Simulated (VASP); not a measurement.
# Ba2CuHgO4 (P4/mmm) in VASP: single point with PBEsol

Aim: the single point of Ba2CuHgO4 with PBEsol.

Everything below comes from runs of VASP 6.6.1. Logs are shortened: lines on timing, memory, paths and dates and some standing lists are left out, and cuts for length are marked.

### 1 The cell of the first run

The structure is tetragonal, space group P4/mmm (No. 123). Conventional cell: a = 3.958 Å, b = 3.958 Å, c = 9.955 Å, α = 90.00°, β = 90.00°, γ = 90.00°. Within 3.6 Å of Ba (site symmetry 4mm) lie 8 O at 2.75 to 3.00 Å and 4 Cu at 3.39 Å. Within 2.6 Å of Cu (site symmetry 4/mmm) lie 4 O at 1.98 Å. Hg (site symmetry 4/mmm) has 2 O at 1.99 Å within 2.6 Å. O (site symmetry 4mm) has 1 Hg at 1.99 Å within 2.6 Å. O (site symmetry mmm) has 2 Cu at 1.98 Å within 2.6 Å.

### 2 Single point, PBEsol (19.50 Å³/atom)

Contents of INCAR:

```
SYSTEM = Ba2CuHgO4
PREC = Accurate ; ENCUT = 600
EDIFF = 1E-6 ; ISMEAR = 0
SIGMA = 0.1 ; LREAL = .FALSE.
LASPH = .TRUE. ; NELM = 120
ALGO = Normal ; ISIF = 2
LWAVE = .FALSE. ; LCHARG = .TRUE.
GGA = PS ; LELF = .TRUE.
LVHAR = .TRUE. ; NBANDS = 44
GGA_COMPAT = .FALSE.
```

Contents of KPOINTS:

```
Automatic mesh
0
G
  10 10 4
  0 0 0
```

Contents of POSCAR:

```
Ba2CuHgO4
1.0
    3.9584421742      0.0000000000      0.0000000000
    0.0000000000      3.9584421742      0.0000000000
    0.0000000000      0.0000000000      9.9547615195
Ba Cu Hg O
2 1 1 4
Direct
    0.5000000000      0.5000000000      0.6915116511
    0.5000000000      0.5000000000      0.3084883489
    0.0000000000      0.0000000000      0.5000000000
    0.0000000000      0.0000000000      0.0000000000
    0.0000000000      0.0000000000      0.7999697457
    0.0000000000      0.0000000000      0.2000302543
    0.0000000000      0.5000000000      0.5000000000
    0.5000000000      0.0000000000      0.5000000000
```

Potentials or basis: VASP PAW PBE potentials, release 64 (Ba_sv, Cu, Hg, O).

The run is started by

```bash
cat potpaw_PBE.64/Ba_sv/POTCAR potpaw_PBE.64/Cu/POTCAR potpaw_PBE.64/Hg/POTCAR potpaw_PBE.64/O/POTCAR > POTCAR
mpirun -np 1 vasp_std > vasp.out
```

OUTCAR:

```text
SYSTEM = Ba2CuHgO4
   PREC = Accurate
   ENCUT = 600
   EDIFF = 1E-6
   ISMEAR = 0
   LREAL = .FALSE.
   LASPH = .TRUE.
   NELM = 120
   ISIF = 2
   GGA = PS

 ion  position               nearest neighbor table
   1  0.500  0.500  0.692-   7 2.75   8 2.75   8 2.75   7 2.75   5 3.00   5 3.00   5 3.00   5 3.00
                             3 3.39   3 3.39   3 3.39   3 3.39   2 3.81   4 4.16   4 4.16   4 4.16
   2  0.500  0.500  0.308-   7 2.75   8 2.75   8 2.75   7 2.75   6 3.00   6 3.00   6 3.00   6 3.00
                             3 3.39   3 3.39   3 3.39   3 3.39   1 3.81   4 4.16   4 4.16   4 4.16
   3  0.000  0.000  0.500-   7 1.98   8 1.98   7 1.98   8 1.98   1 3.39   2 3.39   1 3.39   1 3.39
                             2 3.39   2 3.39   1 3.39   2 3.39
   4  0.000  0.000  0.000-   5 1.99   6 1.99   1 4.16   2 4.16   1 4.16   2 4.16   1 4.16   2 4.16
                             1 4.16   2 4.16
   5  0.000  0.000  0.800-   4 1.99   1 3.00   1 3.00   1 3.00   1 3.00
   6  0.000  0.000  0.200-   4 1.99   2 3.00   2 3.00   2 3.00   2 3.00
   7  0.000  0.500  0.500-   3 1.98   3 1.98   1 2.75   2 2.75   1 2.75   2 2.75
   8  0.500  0.000  0.500-   3 1.98   3 1.98   1 2.75   1 2.75   2 2.75   2 2.75

  LATTYP: Found a simple tetragonal cell.
 ALAT       =     3.9584421742
 C/A-ratio  =     2.5148179717

  Lattice vectors:

 A1 = (   3.9584421742,   0.0000000000,   0.0000000000)
 A2 = (   0.0000000000,   3.9584421742,   0.0000000000)
 A3 = (   0.0000000000,   0.0000000000,   9.9547615195)

Analysis of symmetry for initial positions (statically):
=====================================================================
 Subroutine PRICEL returns:
 Original cell was already a primitive cell.

 Routine SETGRP: Setting up the symmetry group for a
 simple tetragonal supercell.

 Subroutine GETGRP returns: Found 16 space group operations
 (whereof 16 operations were pure point group operations)
 out of a pool of 16 trial point group operations.

The static configuration has the point symmetry D_4h.

Analysis of symmetry for dynamics (positions and initial velocities):
=====================================================================
 Subroutine PRICEL returns:
 Original cell was already a primitive cell.

 Routine SETGRP: Setting up the symmetry group for a
 simple tetragonal supercell.

 Subroutine GETGRP returns: Found 16 space group operations
 (whereof 16 operations were pure point group operations)
 out of a pool of 16 trial point group operations.

The dynamic configuration has the point symmetry D_4h.

 Subroutine INISYM returns: Found 16 space group operations
 (whereof 16 operations are pure point group operations),
 and found     1 'primitive' translations

----------------------------------------------------------------------------------------

                                     Primitive cell

  volume of cell :     155.9838

  direct lattice vectors                    reciprocal lattice vectors
     3.958442174  0.000000000  0.000000000     0.252624633  0.000000000  0.000000000
     0.000000000  3.958442174  0.000000000     0.000000000  0.252624633  0.000000000
     0.000000000  0.000000000  9.954761519     0.000000000  0.000000000  0.100454441

  length of vectors
     3.958442174  3.958442174  9.954761519     0.252624633  0.252624633  0.100454441

  position of ions in fractional coordinates (direct lattice)
     0.500000000  0.500000000  0.691511651
     0.500000000  0.500000000  0.308488349
     0.000000000  0.000000000  0.500000000
     0.000000000  0.000000000  0.000000000
     0.000000000  0.000000000  0.799969746
     0.000000000  0.000000000  0.200030254
     0.000000000  0.500000000  0.500000000
     0.500000000  0.000000000  0.500000000

  ion indices of the primitive-cell ions
   primitive index   ion index
                 1           1
                 2           2
                 3           3
                 4           4
                 5           5
                 6           6
                 7           7
                 8           8

----------------------------------------------------------------------------------------

 KPOINTS: Automatic mesh

Automatic generation of k-mesh.
 Grid dimensions read from file:
 generate k-points for:   10   10    4

 Generating k-lattice:

  Cartesian coordinates                     Fractional coordinates (reciprocal lattice)
     0.025262463  0.000000000  0.000000000     0.100000000  0.000000000  0.000000000
     0.000000000  0.025262463  0.000000000     0.000000000  0.100000000  0.000000000
     0.000000000  0.000000000  0.025113610     0.000000000  0.000000000  0.250000000

  Length of vectors
     0.025262463  0.025262463  0.025113610

  Shift w.r.t. Gamma in fractional coordinates (k-lattice)
     0.000000000  0.000000000  0.000000000

 Subroutine IBZKPT returns following result:
 ===========================================

 Found     63 irreducible k-points:

 Following reciprocal coordinates:
            Coordinates               Weight
  0.000000  0.000000  0.000000      1.000000
  0.100000  0.000000  0.000000      4.000000
  0.200000  0.000000  0.000000      4.000000
  0.300000  0.000000  0.000000      4.000000
  0.400000  0.000000  0.000000      4.000000
  0.500000  0.000000  0.000000      2.000000
[... 16 lines left out ...]
  0.100000  0.000000  0.250000      8.000000
  0.200000  0.000000  0.250000      8.000000
 [... further k-points ...]
   k-points           NKPTS =     63   k-points in BZ     NKDIM =     63   number of bands    NBANDS=     44
   number of dos      NEDOS =    301   number of ions     NIONS =      8
   total plane-waves  NPLWV =  81920
   dimension x,y,z NGX =    32 NGY =   32 NGZ =   80
   dimension x,y,z NGXF=    64 NGYF=   64 NGZF=  160
   ions per type =               2   1   1   4
   NGX,Y,Z   is equivalent  to a cutoff of  13.44, 13.44, 13.36 a.u.
   NGXF,Y,Z  is equivalent  to a cutoff of  26.88, 26.88, 26.72 a.u.
 SYSTEM =  Ba2CuHgO4
   PREC   = accura    normal or accurate (medium, high low for compatibility)
   ISTART =      0    job   : 0-new  1-cont  2-samecut
   ICHARG =      2    charge: 1-file 2-atom 10-const
   ISPIN  =      1    spin polarized calculation?
   LNONCOLLINEAR =      F non collinear calculations
   LSORBIT =      F    spin-orbit coupling
   LASPH  =      T    aspherical Exc in radial PAW
   ENCUT  =  600.0 eV  44.10 Ry    6.64 a.u.   7.91  7.91 19.88*2*pi/ulx,y,z
   NELM   =    120;   NELMIN=  2; NELMDL= -5     # of ELM steps
   EDIFF  = 0.1E-05   stopping-criterion for ELM
   LREAL  =      F    real-space projection
   EDIFFG = 0.1E-04   stopping-criterion for IOM
   NSW    =      0    number of steps for IOM
   IBRION =     -1    ionic relax: 0-MD 1-quasi-New 2-CG
   NFREE  =      0    steps in history (QN), initial steepest desc. (CG)
   ISIF   =      2    stress and relaxation
   ISYM   =      2    0-nonsym 1-usesym 2-fastsym
   POTIM  = 0.5000    time-step for ionic-motion
   TEBEG  =    0.0;   TEEND  =   0.0 temperature during run
   PSTRESS=    0.0 pullay stress
   NELECT =      67.0000    total number of electrons
   NUPDOWN=      -1.0000    fix difference up-down
   EMIN   =  10.00;   EMAX   =-10.00  energy-range for DOS
   EFERMI =   0.00;   METHOD = LEGACY
   ISMEAR =     0;   SIGMA  =   0.10  broadening in eV -4-tet -1-fermi 0-gaus
   EFERMI_NEDOS =   21; number of points for ismear=-14 and -15
   IALGO  =     38    algorithm
   IMIX   =      4    mixing-type and parameters
     AMIX     =   0.40;   BMIX     =  1.00
     AMIX_MAG =   1.60;   BMIX_MAG =  1.00
  volume/ion in A,a.u.               =      19.50       131.58
  Fermi-wavevector in a.u.,A,eV,Ry     =   1.235208  2.334204 20.758922  1.525738
  Thomas-Fermi vector in A             =   2.369866
   LORBIT       =      0    0 simple, 1 ext, 2 COOP (PROOUT), +10 PAW based schemes
   GGA     = PS    functional components
   LHFCALC =     F    Hartree Fock is set to
   AEXX    =    0.0000 exact exchange contribution
   IVDW    =     0    specifies the selected vdW correction
   LEPSILON=     F    determine dielectric tensor
   LRPA    =     F    only Hartree local field effects (RPA)
 non-spin polarized calculation
 Gauss-broadening in eV      SIGMA  =   0.10
  energy-cutoff  :      600.00
  volume of cell :      155.98
 maximum number of plane-waves:      5236
 NGX is ok and might be reduce to    32
   NGX = 15   NGY = 15   NGZ = 39

 number of electron      66.9999999 magnetization

 Free energy of the ion-electron system (eV)
  ---------------------------------------------------
  ext. energy  EPLUGINS =         0.00000000
  ---------------------------------------------------
  free energy    TOTEN  =       -43.01009969 eV

  energy without entropy =      -43.00626296  energy(sigma->0) =      -43.00818132

 E-fermi :   1.8639     XC(G=0):  -9.6856

 val. band max:        1.8076013438   @ k =   0.5000   0.1000   0.5000
 cond. band min:       1.9665483122   @ k =   0.2000   0.2000   0.0000
 fundamental gap:      0.1589469684
 Fermi energy:         1.8639146521

 k-point     1 :       0.0000    0.0000    0.0000
  band No.  band energies     occupation
      1     -24.3817      2.00000
      2     -24.3019      2.00000
      3     -15.7743      2.00000
      4     -15.3823      2.00000
      5     -14.8073      2.00000
      6     -14.5547      2.00000
[... 36 lines left out ...]
     43       8.4941      0.00000
     44       8.9750      0.00000

 k-point     2 :       0.1000    0.0000    0.0000
  band No.  band energies     occupation
      1     -24.3735      2.00000
      2     -24.2952      2.00000
      3     -15.7427      2.00000
      4     -15.3896      2.00000
      5     -14.8127      2.00000
      6     -14.5831      2.00000
[... 1026 lines left out ...]
 k-point    24 :       0.2000    0.0000    0.2500
  band No.  band energies     occupation
      1     -24.3516      2.00000
      2     -24.2775      2.00000
      3     -15.6541      2.00000
      4     -15.4073      2.00000
      5     -14.8356      2.00000
      6     -14.6573      2.00000
[... 36 lines left out ...]
     43       8.2709      0.00000
     44       8.7483      0.00000

 [... further k-points ...]

------------------------ aborting loop because EDIFF is reached ----------------------------------------

  FORCE on cell =-STRESS in cart. coord.  units (eV):
  Direction    XX          YY          ZZ          XY          YZ          ZX
  --------------------------------------------------------------------------------------
  -------------------------------------------------------------------------------------
  Total       -4.5549416     -4.5549416     -3.2017512      0.0000000      0.0000000      0.0000000
  in kB      -46.7857852    -46.7857852    -32.8865788      0.0000000      0.0000000      0.0000000
  external PRESSURE =     -42.1527164 kB  Pullay stress =       0.0000000 kB

 VOLUME and BASIS-vectors are now :
 -----------------------------------------------------------------------------
  energy-cutoff  :      600.00
  volume of cell :      155.98
      direct lattice vectors                 reciprocal lattice vectors
     3.958442174  0.000000000  0.000000000     0.252624633  0.000000000  0.000000000
     0.000000000  3.958442174  0.000000000     0.000000000  0.252624633  0.000000000
     0.000000000  0.000000000  9.954761519     0.000000000  0.000000000  0.100454441

 POSITION                                       TOTAL-FORCE (eV/Angst)
 -----------------------------------------------------------------------------------
      1.97922      1.97922      6.88383        -0.000000     -0.000000      0.182960
      1.97922      1.97922      3.07093         0.000000     -0.000000     -0.182960
      0.00000      0.00000      4.97738         0.000000      0.000000     -0.000000
      0.00000      0.00000      0.00000         0.000000      0.000000     -0.000000
      0.00000      0.00000      7.96351         0.000000      0.000000     -0.317032
      0.00000      0.00000      1.99125         0.000000      0.000000      0.317032
      0.00000      1.97922      4.97738         0.000000      0.000000     -0.000000
      1.97922      0.00000      4.97738         0.000000      0.000000     -0.000000
 -----------------------------------------------------------------------------------
    total drift:                                0.000000      0.000000     -0.000000

  FREE ENERGIE OF THE ION-ELECTRON SYSTEM (eV)
  ---------------------------------------------------
  free  energy   TOTEN  =       -43.0100996891 eV

  energy  without entropy=      -43.0062629567  energy(sigma->0) =      -43.00818132
```

Wall time 7.2 min (1 thread of Intel Xeon Platinum 8375C at 2.90GHz (Ice Lake), shared host); peak memory 0.63 GiB.

What came out:

* Free energy: -43.0101 eV
* Pressure: -4.2 GPa
* Largest force: 0.317 eV/Å
* Band gap on the k mesh: zero (an odd number of electrons rules out a gap without spin polarisation)

Forces in eV/Å, atoms in the order of the input:
```
Ba   0.000  0.000  0.183
Ba   0.000  0.000 -0.183
Cu   0.000  0.000  0.000
Hg   0.000  0.000  0.000
O    0.000  0.000 -0.317
O    0.000  0.000  0.317
O    0.000  0.000  0.000
O    0.000  0.000  0.000
```

Stress tensor (GPa, compression positive):
```
-4.68  0.00  0.00
 0.00 -4.68  0.00
 0.00  0.00 -3.29
```

Caveat: the cell stands under tension; the PAW data sets were made with another functional, which shifts forces and pressure a little; spin-orbit coupling is left out, which moves the levels of the heavy elements; an odd number of electrons without spin polarisation forces a metal; a magnetic or distorted state may lie lower; semilocal functionals often make such compounds metallic where correlation or magnetic order opens a gap, which also shifts bond lengths. With open d or f shells a metallic result of PBEsol can be an artefact of self-interaction; +U or a hybrid may open a gap.
